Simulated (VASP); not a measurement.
# A VASP study of LaAsRuO (AM05): structure first, properties next

Aim: relax LaAsRuO, then compute properties on the relaxed cell. The steps: full relaxation (AM05), second relaxation, density, ELF and potential (AM05), bands along the symmetry lines (AM05), total and projected DOS (AM05), vibrations at Γ (AM05), volume scan with AM05 and fit for AM05. The start is a computed cell from the Materials Project.

Main program and level: VASP 6.6.1; AM05, no spin polarisation; plane waves and PAW (La, As, Ru_pv, O).

Report form: the programs' logs are mostly left out.

## Step 1: The starting structure

Before any relaxation, the start is as follows. The structure is tetragonal, space group P4/nmm (No. 129). The conventional cell has a = 4.188 Å, b = 4.188 Å, c = 9.116 Å, α = 90.00°, β = 90.00°, γ = 90.00°. Nearest to La lie 4 Ru at 2.84 Å and 1 As at 3.14 Å and 4 O at 3.37 Å. As has 4 O at 2.15 Å nearest. Nearest to Ru lie 4 La at 2.84 Å and 4 Ru at 2.96 Å. Nearest to O lie 4 As at 2.15 Å and 4 La at 3.37 Å. Farther neighbours and most contacts between anions are not listed.

As a file:

```xyz
8
Lattice="4.1876 0.0000 0.0000 0.0000 4.1876 0.0000 0.0000 0.0000 9.1159" Properties=species:S:1:pos:R:3 pbc="T T T"
La    0.0000    2.0938    7.2000
La    2.0938    0.0000    1.9158
As    0.0000    2.0938    4.0582
As    2.0938    0.0000    5.0576
Ru    0.0000    0.0000    0.0000
Ru    2.0938    2.0938    0.0000
O     0.0000    0.0000    4.5579
O     2.0938    2.0938    4.5579
```

## Step 2: Full relaxation (AM05)

The start need not lie at this functional's minimum. ISIF = 3 frees volume, shape and positions, and EDIFFG sets the threshold on forces and stress at which the search stops. AM05 is built from the electron gas and the surface model, and does well on lattice constants.

The input, INCAR:

```
SYSTEM = LaAsRuO
PREC = Accurate
ENCUT = 520
EDIFF = 1E-06
NELM = 100
ISMEAR = 0
SIGMA = 0.05
LREAL = .FALSE.
ALGO = Normal
GGA = AM
NBANDS = 44
LASPH = .TRUE.
LORBIT = 11
LWAVE = .FALSE.
LCHARG = .FALSE.
KPAR = 4
IBRION = 2
NSW = 60
ISIF = 3
EDIFFG = -0.01
```

The input, POSCAR:

```
LaAsRuO
1.0
    4.1875720000      0.0000000000      0.0000000000
    0.0000000000      4.1875720000      0.0000000000
    0.0000000000      0.0000000000      9.1158540000
La As Ru O
2 2 2 2
Direct
    0.0000000000      0.5000000000      0.7898370000
    0.5000000000      0.0000000000      0.2101630000
    0.0000000000      0.5000000000      0.4451850000
    0.5000000000      0.0000000000      0.5548150000
    0.0000000000      0.0000000000      0.0000000000
    0.5000000000      0.5000000000      0.0000000000
    0.0000000000      0.0000000000      0.5000000000
    0.5000000000      0.5000000000      0.5000000000
```

The input, KPOINTS:

```
Automatic mesh
0
Gamma
5 5 2
0 0 0
```

PAW data sets: La, As, Ru_pv and O (PBE family, release 64).

Run with:

```console
$ mpirun -np 4 vasp_std
```

Elapsed: 3.5 min, on 4 MPI ranks of AMD EPYC 9R45, shared host; peak memory 1.2 GiB; 14 min of CPU time.

This run has no spin polarisation, although Ru can carry a moment. The k-mesh is coarse for a metal. The PAW data sets were made with PBE, which is usual practice but a small mismatch for other functionals. The run keeps the 16 symmetry operations of its start, so it cannot find a distortion of lower symmetry.

Relaxation path:

```tsv
step	energy less that of the first step (eV)	largest force (eV/Å)	pressure (GPa)	volume (Å³)
1	0.0000	0.2111	-3.93	159.85
2	-0.0511	0.4552	2.96	148.78
3	-0.0923	0.2541	-0.07	153.03
4	-0.0923	0.2600	0.02	152.90
5	-0.0995	0.2144	0.06	152.46
6	-0.1078	0.0924	0.13	151.13
7	-0.1086	0.0545	-0.29	151.59
8	-0.1086	0.0601	-0.23	151.51
9	-0.1095	0.0379	-0.14	151.25
10	-0.1100	0.0178	-0.04	150.95
11	-0.1095	0.0404	0.16	150.36
12	-0.1101	0.0219	0.01	150.81
13	-0.1103	0.0094	0.02	150.80
```

```tsv
conventional cell, symmetrised	before	after	change
a (Å)	4.188	4.122	-1.6 %
b (Å)	4.188	4.122	-1.6 %
c (Å)	9.116	8.877	-2.6 %
volume (Å³/atom)	19.98	18.85	-5.7 %
```

The atoms that moved most (Å, as changes of fractional coordinates times the final cell):

```tsv
atom	dx	dy	dz	length
As4	0.000	0.000	0.055	0.055
As3	0.000	0.000	-0.055	0.055
```

The relaxed structure:

```
La As Ru O
1.0
     4.12168    0.00000    0.00000
     0.00000    4.12168    0.00000
     0.00000    0.00000    8.87703
La As Ru O
2 2 2 2
Direct
  0.00000 0.50000 0.79021
  0.50000 0.00000 0.20979
  0.00000 0.50000 0.43897
  0.50000 0.00000 0.56103
  0.00000 0.00000 0.00000
  0.50000 0.50000 0.00000
  0.00000 0.00000 0.50000
  0.50000 0.50000 0.50000
```

This step gave:

```yaml
electrons: 72
bands: 44
irreducible_k_points: 12
symmetry_operations: 16
free_energy_toten: -50.8324 eV
energy_at_zero_smearing: -50.8281 eV
fermi_energy: 7.884 eV
pressure: 0.01529 GPa
metallic: yes
scf_cycles_over_all_ionic_steps: 123
```

It ends with a largest force of 0.009 eV/Å and a pressure of 0.02 GPa.

## Step 3: Second relaxation

The basis stayed that of the start cell while the cell moved. A rerun from the cell reached resets it; the error of the finite cutoff stays. The mesh changes with the cell too.

INCAR is that of step 2.

The input, POSCAR:

```
LaAsRuO
1.0
    4.1216759369      0.0000000000      0.0000000000
    0.0000000000      4.1216759369      0.0000000000
    0.0000000000      0.0000000000      8.8770251456
La As Ru O
2 2 2 2
Direct
    0.0000000000      0.5000000000      0.7902116435
    0.5000000000      0.0000000000      0.2097883565
    0.0000000000      0.5000000000      0.4389705871
    0.5000000000      0.0000000000      0.5610294129
    0.0000000000      0.0000000000      0.0000000000
    0.5000000000      0.5000000000      0.0000000000
    0.0000000000      0.0000000000      0.5000000000
    0.5000000000      0.5000000000      0.5000000000
```

The input, KPOINTS:

```
Automatic mesh
0
Gamma
5 5 3
0 0 0
```

Run with:

```console
$ mpirun -np 4 vasp_std
```

Elapsed: 61 s, on 4 MPI ranks; peak memory 1.2 GiB.

The steps of the relaxation:

```tsv
step	energy less that of the first step (eV)	largest force (eV/Å)	pressure (GPa)	volume (Å³)
1	0.0000	0.0449	-0.09	150.80
2	-0.0003	0.0140	0.06	150.57
3	-0.0003	0.0095	0.09	150.52
4	-0.0003	0.0054	-0.01	150.66
```

```tsv
conventional cell, symmetrised	before	after	change
a (Å)	4.122	4.123	+0.0 %
b (Å)	4.122	4.123	+0.0 %
c (Å)	8.877	8.861	-0.2 %
volume (Å³/atom)	18.85	18.83	-0.1 %
```

Final coordinates:

```xyz
8
Lattice="4.1233 0.0000 0.0000 0.0000 4.1233 0.0000 0.0000 0.0000 8.8612" Properties=species:S:1:pos:R:3 pbc="T T T"
La    0.0000    2.0617    6.9996
La    2.0617    0.0000    1.8616
As    0.0000    2.0617    3.8938
As    2.0617    0.0000    4.9673
Ru    0.0000    0.0000    0.0000
Ru    2.0617    2.0617    0.0000
O     0.0000    0.0000    4.4306
O     2.0617    2.0617    4.4306
```

This step gave:

* free energy (TOTEN): -50.8343 eV
* energy at zero smearing: -50.8278 eV
* Fermi energy: 7.905 eV
* pressure: -0.007341 GPa
* SCF cycles over all ionic steps: 37

It ends with a largest force of 0.005 eV/Å and a pressure of -0.01 GPa. The volume moved by only 0.10 %, so the volume is settled.

## Step 4: Density, ELF and potential (AM05)

The relaxed cell gets a fresh self-consistent run, on a basis set for its own volume, to fix the density and to check the remaining stress.

Changes to INCAR since step 3:

```diff
@@ -14,7 +14,5 @@
 LWAVE = .FALSE.
-LCHARG = .FALSE.
-KPAR = 4
-IBRION = 2
-NSW = 60
-ISIF = 3
-EDIFFG = -0.01
+LCHARG = .TRUE.
+ISIF = 2
+LELF = .TRUE.
+LVHAR = .TRUE.
```

The input, POSCAR:

```
LaAsRuO
1.0
    4.1233174851      0.0000000000      0.0000000000
    0.0000000000      4.1233174851      0.0000000000
    0.0000000000      0.0000000000      8.8611824229
La As Ru O
2 2 2 2
Direct
    0.0000000000      0.5000000000      0.7899150141
    0.5000000000      0.0000000000      0.2100849859
    0.0000000000      0.5000000000      0.4394266647
    0.5000000000      0.0000000000      0.5605733353
    0.0000000000      0.0000000000      0.0000000000
    0.5000000000      0.5000000000      0.0000000000
    0.0000000000      0.0000000000      0.5000000000
    0.5000000000      0.5000000000      0.5000000000
```

KPOINTS is that of step 3.

Run with:

```console
$ mpirun -np 4 vasp_std
```

Wall time 22 s (4 MPI ranks); peak memory 0.66 GiB.

Numbers from this step:

| Item | Value |
| --- | --- |
| SCF cycles | 17 |
| free energy (TOTEN) | -50.8342 eV |
| energy at zero smearing | -50.8277 eV |
| pressure | -0.004766 GPa |

Valence electrons inside each PAW sphere by angular momentum. Sphere charges, by row:

```tsv
atom	s (e)	p (e)	d (e)	f (e)	tot (e)
La1	2.075	5.537	0.968	0.275	8.855
La2	2.075	5.537	0.968	0.275	8.855
As3	1.363	1.191	0.09	0	2.644
As4	1.363	1.191	0.09	0	2.644
Ru5	0.376	6.08	6.269	0	12.72
Ru6	0.376	6.08	6.269	0	12.72
O7	1.613	3.31	0	0	4.924
O8	1.613	3.31	0	0	4.924
```

ELF in the ac plane at fractional y = 0.000, with atoms of La and As and Ru and O within 0.2 Å of it. It is the smooth field of the valence electrons, not physical close to the nuclei.

Values, 24 rows by 14 columns, each cell a mean:
```
0.13 0.31 0.44 0.30 0.21 0.22 0.20 0.19 0.21 0.21 0.22 0.34 0.44 0.24
0.42 0.43 0.36 0.26 0.21 0.20 0.18 0.17 0.19 0.20 0.22 0.29 0.40 0.43
0.33 0.33 0.30 0.26 0.22 0.18 0.14 0.13 0.15 0.19 0.23 0.27 0.31 0.33
0.33 0.33 0.30 0.25 0.18 0.14 0.10 0.10 0.11 0.15 0.21 0.27 0.31 0.33
0.26 0.25 0.21 0.17 0.13 0.11 0.11 0.11 0.11 0.11 0.14 0.18 0.23 0.26
0.12 0.12 0.11 0.12 0.17 0.25 0.34 0.37 0.31 0.23 0.15 0.12 0.11 0.12
0.05 0.06 0.10 0.19 0.45 0.66 0.80 0.82 0.76 0.61 0.33 0.16 0.07 0.05
0.06 0.06 0.13 0.34 0.73 0.89 0.95 0.96 0.94 0.87 0.59 0.27 0.09 0.06
0.29 0.23 0.19 0.36 0.77 0.91 0.95 0.95 0.94 0.89 0.62 0.29 0.19 0.25
0.74 0.65 0.40 0.36 0.67 0.81 0.83 0.82 0.83 0.80 0.54 0.34 0.50 0.69
0.80 0.82 0.67 0.44 0.60 0.74 0.72 0.71 0.74 0.72 0.50 0.48 0.77 0.81
0.51 0.71 0.75 0.48 0.54 0.78 0.86 0.87 0.85 0.74 0.44 0.56 0.79 0.65
0.67 0.77 0.71 0.39 0.42 0.76 0.93 0.94 0.89 0.69 0.32 0.47 0.78 0.74
0.82 0.78 0.51 0.23 0.27 0.57 0.79 0.82 0.74 0.49 0.19 0.28 0.65 0.79
0.52 0.43 0.19 0.09 0.13 0.24 0.36 0.39 0.32 0.21 0.09 0.10 0.29 0.46
0.11 0.09 0.05 0.06 0.18 0.34 0.47 0.50 0.43 0.30 0.12 0.05 0.06 0.10
0.04 0.04 0.08 0.25 0.62 0.77 0.80 0.80 0.80 0.75 0.49 0.19 0.05 0.04
0.07 0.07 0.17 0.52 0.83 0.85 0.73 0.67 0.79 0.86 0.75 0.41 0.10 0.07
0.18 0.14 0.22 0.57 0.84 0.82 0.58 0.46 0.69 0.84 0.78 0.46 0.14 0.15
0.31 0.25 0.23 0.44 0.78 0.83 0.71 0.65 0.77 0.83 0.68 0.36 0.21 0.27
0.32 0.31 0.27 0.30 0.57 0.75 0.81 0.82 0.80 0.72 0.45 0.28 0.29 0.32
0.38 0.39 0.34 0.28 0.29 0.40 0.53 0.56 0.49 0.37 0.26 0.29 0.37 0.39
0.31 0.41 0.42 0.31 0.23 0.20 0.17 0.16 0.17 0.21 0.26 0.34 0.45 0.38
0.02 0.18 0.44 0.32 0.23 0.22 0.17 0.15 0.19 0.22 0.24 0.36 0.39 0.10
```
Columns run along a (4.1 Å), rows up along c (8.9 Å). Atoms in or near the plane, at fractional coordinates: La at (0.50, 0.21), As at (0.50, 0.56), Ru at (0.00, 0.00), O at (0.00, 0.50).

Valence density in the ac plane at fractional y = 0.000, with atoms of La and As and Ru and O within 0.2 Å of it. It is the smooth field of the valence electrons, not physical close to the nuclei.

Ten steps, logarithmic in the rise over the least value, from '_' (-0.1 e/Å³) to '@' (8.0 e/Å³), each cell a mean:
```
@@@@##++--::::::::--==++%%@@
%%##++==--::::::::::--==**##
++==----::::::::::::::--====
----::::::::::::::::::::----
::::::::::::::::::::::::::::
::::::::::::::::::::::::::::
::::::::::::------::::::::::
::::::::----======----::::::
--::::--============----::::
++====--====--::======--====
%%##++======::__--======**##
@@%%**================++##@@
@@%%**==================##%%
****==------====--------++**
----::::::----------::::----
::::::::----======--::::::::
::::::--==++******++--::::::
::::::==++**********++--::::
::::--==****++==****++==::::
------==******++****++==----
====--==++********++====--==
****++======++++========++**
@@%%##++------------==++##%%
@@@@%%++----::::----==**%%@@
```
Columns run along a (4.1 Å), rows up along c (8.9 Å). Atoms in or near the plane, at fractional coordinates: La at (0.50, 0.21), As at (0.50, 0.56), Ru at (0.00, 0.00), O at (0.00, 0.50).

Electrostatic potential energy in the ac plane at fractional y = 0.000, with atoms of La and As and Ru and O within 0.2 Å of it. With pseudopotentials it is smooth inside the atoms' cores, unlike the true potential.

Ten even steps from '_' (-80 eV) to '@' (5 eV), each cell a mean:
```
::::==##@@@@@@@@@@@@@@**--::
==++##%%@@@@@@@@@@@@@@%%**==
%%%%@@@@@@@@@@@@@@@@@@@@%%%%
@@@@@@@@@@@@@@@@@@@@@@@@@@@@
@@@@@@@@@@@@@@@@@@@@@@@@@@@@
@@@@@@@@@@@@@@@@@@@@@@@@@@@@
@@@@@@@@@@@@@@@@@@@@@@@@@@@@
@@@@@@@@@@@@%%%%%%@@@@@@@@@@
@@@@@@@@%%**++==++##@@@@@@@@
@@@@@@@@**==++**====%%@@@@@@
==**%%%%**==**##++==##%%%%++
----##%%##++======++%%@@**--
--==%%@@@@%%****##%%@@@@##==
##%%@@@@@@@@@@@@@@@@@@@@@@%%
@@@@@@@@@@@@@@@@@@@@@@@@@@@@
@@@@@@@@@@%%%%%%%%%%@@@@@@@@
@@@@@@%%%%**====++##%%@@@@@@
@@@@@@%%**::______--##%%@@@@
@@@@@@%%==________..**%%@@@@
@@@@@@%%++..______::**%%@@@@
@@@@@@%%##++::::--++%%%%@@@@
****%%%%%%%%######%%%%%%##**
::--++##@@@@@@@@@@@@@@##==--
..::==##@@@@@@@@@@@@%%**--..
```
Columns run along a (4.1 Å; values clipped at the 3rd and 97th percentile), rows up along c (8.9 Å). Atoms in or near the plane, at fractional coordinates: La at (0.50, 0.21), As at (0.50, 0.56), Ru at (0.00, 0.00), O at (0.00, 0.50).

In this run the pressure is 0.00 GPa, small enough to go on.

## Step 5: Bands along the symmetry lines (AM05)

The mesh alone shows little of the dispersion and can miss band extrema, so KPOINTS_OPT adds a path through the symmetry points after the self-consistent cycle.

The input, INCAR:

```
SYSTEM = LaAsRuO
PREC = Accurate
ENCUT = 520
EDIFF = 1E-06
NELM = 100
ISMEAR = 0
SIGMA = 0.05
LREAL = .FALSE.
ALGO = Normal
GGA = AM
NBANDS = 56
LASPH = .TRUE.
LORBIT = 11
LWAVE = .FALSE.
LCHARG = .FALSE.
KPAR = 4
```

POSCAR is that of step 4.

KPOINTS is that of step 4.

The input, KPOINTS_OPT:

```
Line mode
12
Line-mode
Reciprocal
  0.00000000   0.00000000   0.00000000 GAMMA
  0.00000000   0.50000000   0.00000000 X

  0.00000000   0.50000000   0.00000000 X
  0.50000000   0.50000000   0.00000000 M

  0.50000000   0.50000000   0.00000000 M
  0.00000000   0.00000000   0.00000000 GAMMA

  0.00000000   0.00000000   0.00000000 GAMMA
  0.00000000   0.00000000   0.50000000 Z

  0.00000000   0.00000000   0.50000000 Z
  0.00000000   0.50000000   0.50000000 R

  0.00000000   0.50000000   0.50000000 R
  0.50000000   0.50000000   0.50000000 A

  0.50000000   0.50000000   0.50000000 A
  0.00000000   0.00000000   0.50000000 Z

  0.00000000   0.50000000   0.00000000 X
  0.00000000   0.50000000   0.50000000 R

  0.50000000   0.50000000   0.00000000 M
  0.50000000   0.50000000   0.50000000 A
```

Run with:

```console
$ mpirun -np 4 vasp_std
```

The job ended after 2.2 min (4 MPI ranks; peak memory 1.3 GiB; 8.6 min of CPU time).

Spin-orbit coupling is off here; with elements this heavy it splits and shifts levels by tenths of an eV or more.

This step gave:

```
SCF cycles : 16
bands      : 56
pressure   : -0.006159 GPa
```

Electronic bands along the path, in eV, zero at the Fermi level; # counts the bands kept:

```tsv
point	#16	#17	#18	#19	#20	#21	#22	#23
Γ	-0.49	-0.38	-0.38	0.36	1.42	1.80	2.03	2.03
0.45 of the way	-0.81	-0.69	0.10	0.14	0.35	0.89	1.48	1.58
X	-0.94	-0.94	-0.66	-0.66	-0.01	-0.01	1.13	1.13
0.45 of the way	-0.62	-0.62	-0.22	-0.22	0.46	0.46	0.70	0.70
M	-0.32	-0.32	-0.24	-0.24	0.52	0.52	1.31	1.31
0.45 of the way	-1.10	-0.65	-0.29	-0.27	-0.20	1.24	1.60	1.75
Γ	-0.49	-0.38	-0.38	0.36	1.42	1.80	2.03	2.03
0.45 of the way	-0.42	-0.42	0.01	0.31	1.29	1.76	1.96	1.96
Z	-0.48	-0.48	0.24	0.53	1.17	1.72	1.90	1.90
0.45 of the way	-0.77	-0.32	-0.08	0.19	0.35	0.74	1.28	1.32
R	-1.00	-1.00	-0.50	-0.50	-0.02	-0.02	1.57	1.57
0.45 of the way	-0.70	-0.70	-0.48	-0.48	0.54	0.54	1.24	1.24
A	-0.32	-0.32	-0.26	-0.26	0.29	0.29	2.27	2.27
0.45 of the way	-1.19	-1.06	-0.30	-0.18	-0.11	1.19	1.40	1.58
Z	-0.48	-0.48	0.24	0.53	1.17	1.72	1.90	1.90
jump to X	-0.94	-0.94	-0.66	-0.66	-0.01	-0.01	1.13	1.13
0.45 of the way	-0.97	-0.97	-0.59	-0.59	-0.01	-0.01	1.28	1.28
R	-1.00	-1.00	-0.50	-0.50	-0.02	-0.02	1.57	1.57
jump to M	-0.32	-0.32	-0.24	-0.24	0.52	0.52	1.31	1.31
0.45 of the way	-0.32	-0.32	-0.24	-0.24	0.39	0.39	1.69	1.69
A	-0.32	-0.32	-0.26	-0.26	0.29	0.29	2.27	2.27
```

Of the projections kept (La, As, Ru, O), the largest for each band there; the rest of the weight can lie on other orbitals:

```tsv
point	#16	#17	#18	#19	#20	#21	#22	#23
Γ	Ru 0.43	Ru 0.83	Ru 0.83	Ru 0.71	Ru 0.53	La 0.36	Ru 1.00	La 0.49
X	Ru 0.83	Ru 0.83	Ru 0.40	Ru 0.40	Ru 0.44	Ru 0.44	Ru 0.29	Ru 0.29
M	Ru 0.86	Ru 0.86	Ru 0.48	Ru 0.48	La 0.35	La 0.35	Ru 0.36	Ru 0.36
Γ	Ru 0.43	Ru 0.83	Ru 0.83	Ru 0.71	Ru 0.53	La 0.36	Ru 1.00	La 0.49
Z	Ru 0.80	Ru 0.80	Ru 0.62	As 0.45	Ru 0.67	La 0.47	La 0.44	La 0.44
R	Ru 0.76	Ru 0.76	Ru 0.72	Ru 0.72	As 0.40	As 0.40	La 0.32	La 0.32
```

There is no gap at this level.

## Step 6: Total and projected DOS (AM05)

A density of states needs more k-points than a total energy; ISMEAR = -5 takes tetrahedra, and LORBIT projects the states on the PAW spheres. The mesh is finer than in the run before.

Changes to INCAR since step 5:

```diff
@@ -5,3 +5,3 @@
 NELM = 100
-ISMEAR = 0
+ISMEAR = -5
 SIGMA = 0.05
@@ -16 +16,2 @@
 KPAR = 4
+NEDOS = 2001
```

POSCAR is that of step 5.

The input, KPOINTS:

```
Automatic mesh
0
Gamma
7 7 4
0 0 0
```

Run with:

```console
$ mpirun -np 4 vasp_std
```

Wall time 60 s (4 MPI ranks); peak memory 1.6 GiB.

On this mesh force components of up to 0.16 eV/Å appear, so the relaxed positions are not converged with the sampling. The DOS at the Fermi level is high for the number of transition-metal atoms. It is one value on this mesh and may be a narrow spike; if it stands, a magnetic instability is possible, which a run without spin can't show. With tetrahedra the forces and stress of a metal are not exact derivatives of the energy.

This step gave:

* SCF cycles: 18
* irreducible k-points: 30
* free energy (TOTEN): -50.8244 eV
* Fermi energy: 7.892 eV
* pressure: -0.2499 GPa
* DOS at the Fermi level: 7.602 states/eV/cell

The density of states has structure finer than the step of the table below, so its rows give means over 0.5 eV, whole bins alone (the curve runs from -12.0 to 2.30 eV). Peaks (eV: height): total -1.76: 11.3, -1.16: 11.9, -0.41: 11.9, -0.03: 10.5; Ru d -1.76: 6.36, -1.46: 5.03, -1.16: 6.30, -0.41: 6.80; O p -6.34: 1.58, -5.59: 1.91, -4.99: 2.84, -4.61: 1.72; As p -0.93: 1.05, -0.33: 0.674, -0.03: 1.18, 1.17: 0.898; La f -0.41: 0.468, 1.17: 0.475.

States under -12.0 eV and over 2.3 eV are left out. Table of density of states by energy, zero at the Fermi level; means over each step; values in states/eV/cell:

```tsv
energy (eV)	total	Ru d	O p	As p	La f	As s
-11.5	2.15	7.6e-4	0.294	0.0255	0.00102	1.03
-11.0	1.51	6.2e-4	0.195	0.0204	6.4e-4	0.726
-10.5	0.755	3.1e-4	0.0902	0.00967	2.2e-4	0.359
-10.0	0.433	0	0.0482	0.00594	0	0.199
-9.5	0.356	0	0.0384	0.00769	0	0.159
-9.0	0.338	4.3e-5	0.0729	0.0301	5.6e-5	0.0906
-8.5	0.778	4.3e-4	0.287	0.128	4.0e-4	0.0339
-8.0	1.30	6.3e-4	0.495	0.208	4.9e-4	0.0503
-7.5	1.38	0.00102	0.543	0.211	5.5e-4	0.0409
-7.0	1.79	0.00174	0.748	0.255	6.5e-4	0.0442
-6.5	2.03	0.00287	0.891	0.252	8.3e-4	0.0372
-6.0	2.91	0.00420	1.43	0.328	0.00148	0.0291
-5.5	2.54	0.00489	1.33	0.201	0.00165	0.0139
-5.0	3.19	0.0109	1.74	0.163	0.00270	0.0738
-4.5	1.73	0.0173	0.867	0.0883	0.00234	0.0980
-4.0	2.58	0.0723	0.821	0.309	0.00459	0.235
-3.5	3.22	0.359	0.961	0.224	0.0109	0.255
-3.0	5.07	2.23	0.452	0.0651	0.0595	0.112
-2.5	5.22	2.65	0.154	0.0675	0.0806	0.0557
-2.0	6.70	3.53	0.232	0.0925	0.116	0.111
-1.5	8.34	4.46	0.232	0.242	0.129	0.0253
-1.0	10.3	5.07	0.346	0.696	0.257	0.0486
-0.5	8.99	4.80	0.275	0.574	0.317	0.0492
0.0	6.07	2.78	0.280	0.597	0.193	0.0636
0.5	2.69	0.860	0.118	0.224	0.0838	0.0288
1.0	5.14	0.743	0.374	0.451	0.222	0.0800
1.5	4.83	0.480	0.350	0.411	0.304	0.0526
2.0	2.75	0.215	0.172	0.232	0.441	0.00780
```

Force by atom:

```tsv
atom	x (eV/Å)	y (eV/Å)	z (eV/Å)	size
La1	0.000	0.000	0.161	0.161
La2	0.000	0.000	-0.161	0.161
As3	0.000	0.000	-0.096	0.096
As4	0.000	0.000	0.096	0.096
Ru5	0.000	0.000	0.000	0.000
Ru6	0.000	0.000	0.000	0.000
O7	0.000	0.000	0.000	0.000
O8	0.000	0.000	0.000	0.000
```

The finer mesh and the other smearing move the Fermi level by -0.01 eV from the 5×5×3 run, a small shift, which tests the Fermi level alone. Of the states within 0.3 eV of the Fermi level, the largest shares in the PAW spheres are Ru d 46 % and As p 9 %. The rest lies in smaller channels or between the spheres.

(Part 1 of 2 ends here.)

[Lines on the potential files, build, host, timing and source positions are cut from VASP's logs without a mark.]

[Logs are printed without paths, hosts, clocks, repeated set-up lines and the standing remarks that a program may print on its own settings, such as how far it seeks lower states.]

[Hosts, paths, dates, database ids (printed as entryN), source tags and the programs' standing remarks are cut or masked in the printed files.]

[A measured line is paired with the nearest computed mode of its activity, which favours agreement.]

[In band tables of VASP the shares of atoms and orbitals are scaled to a sum of 1 inside the atoms' spheres.]
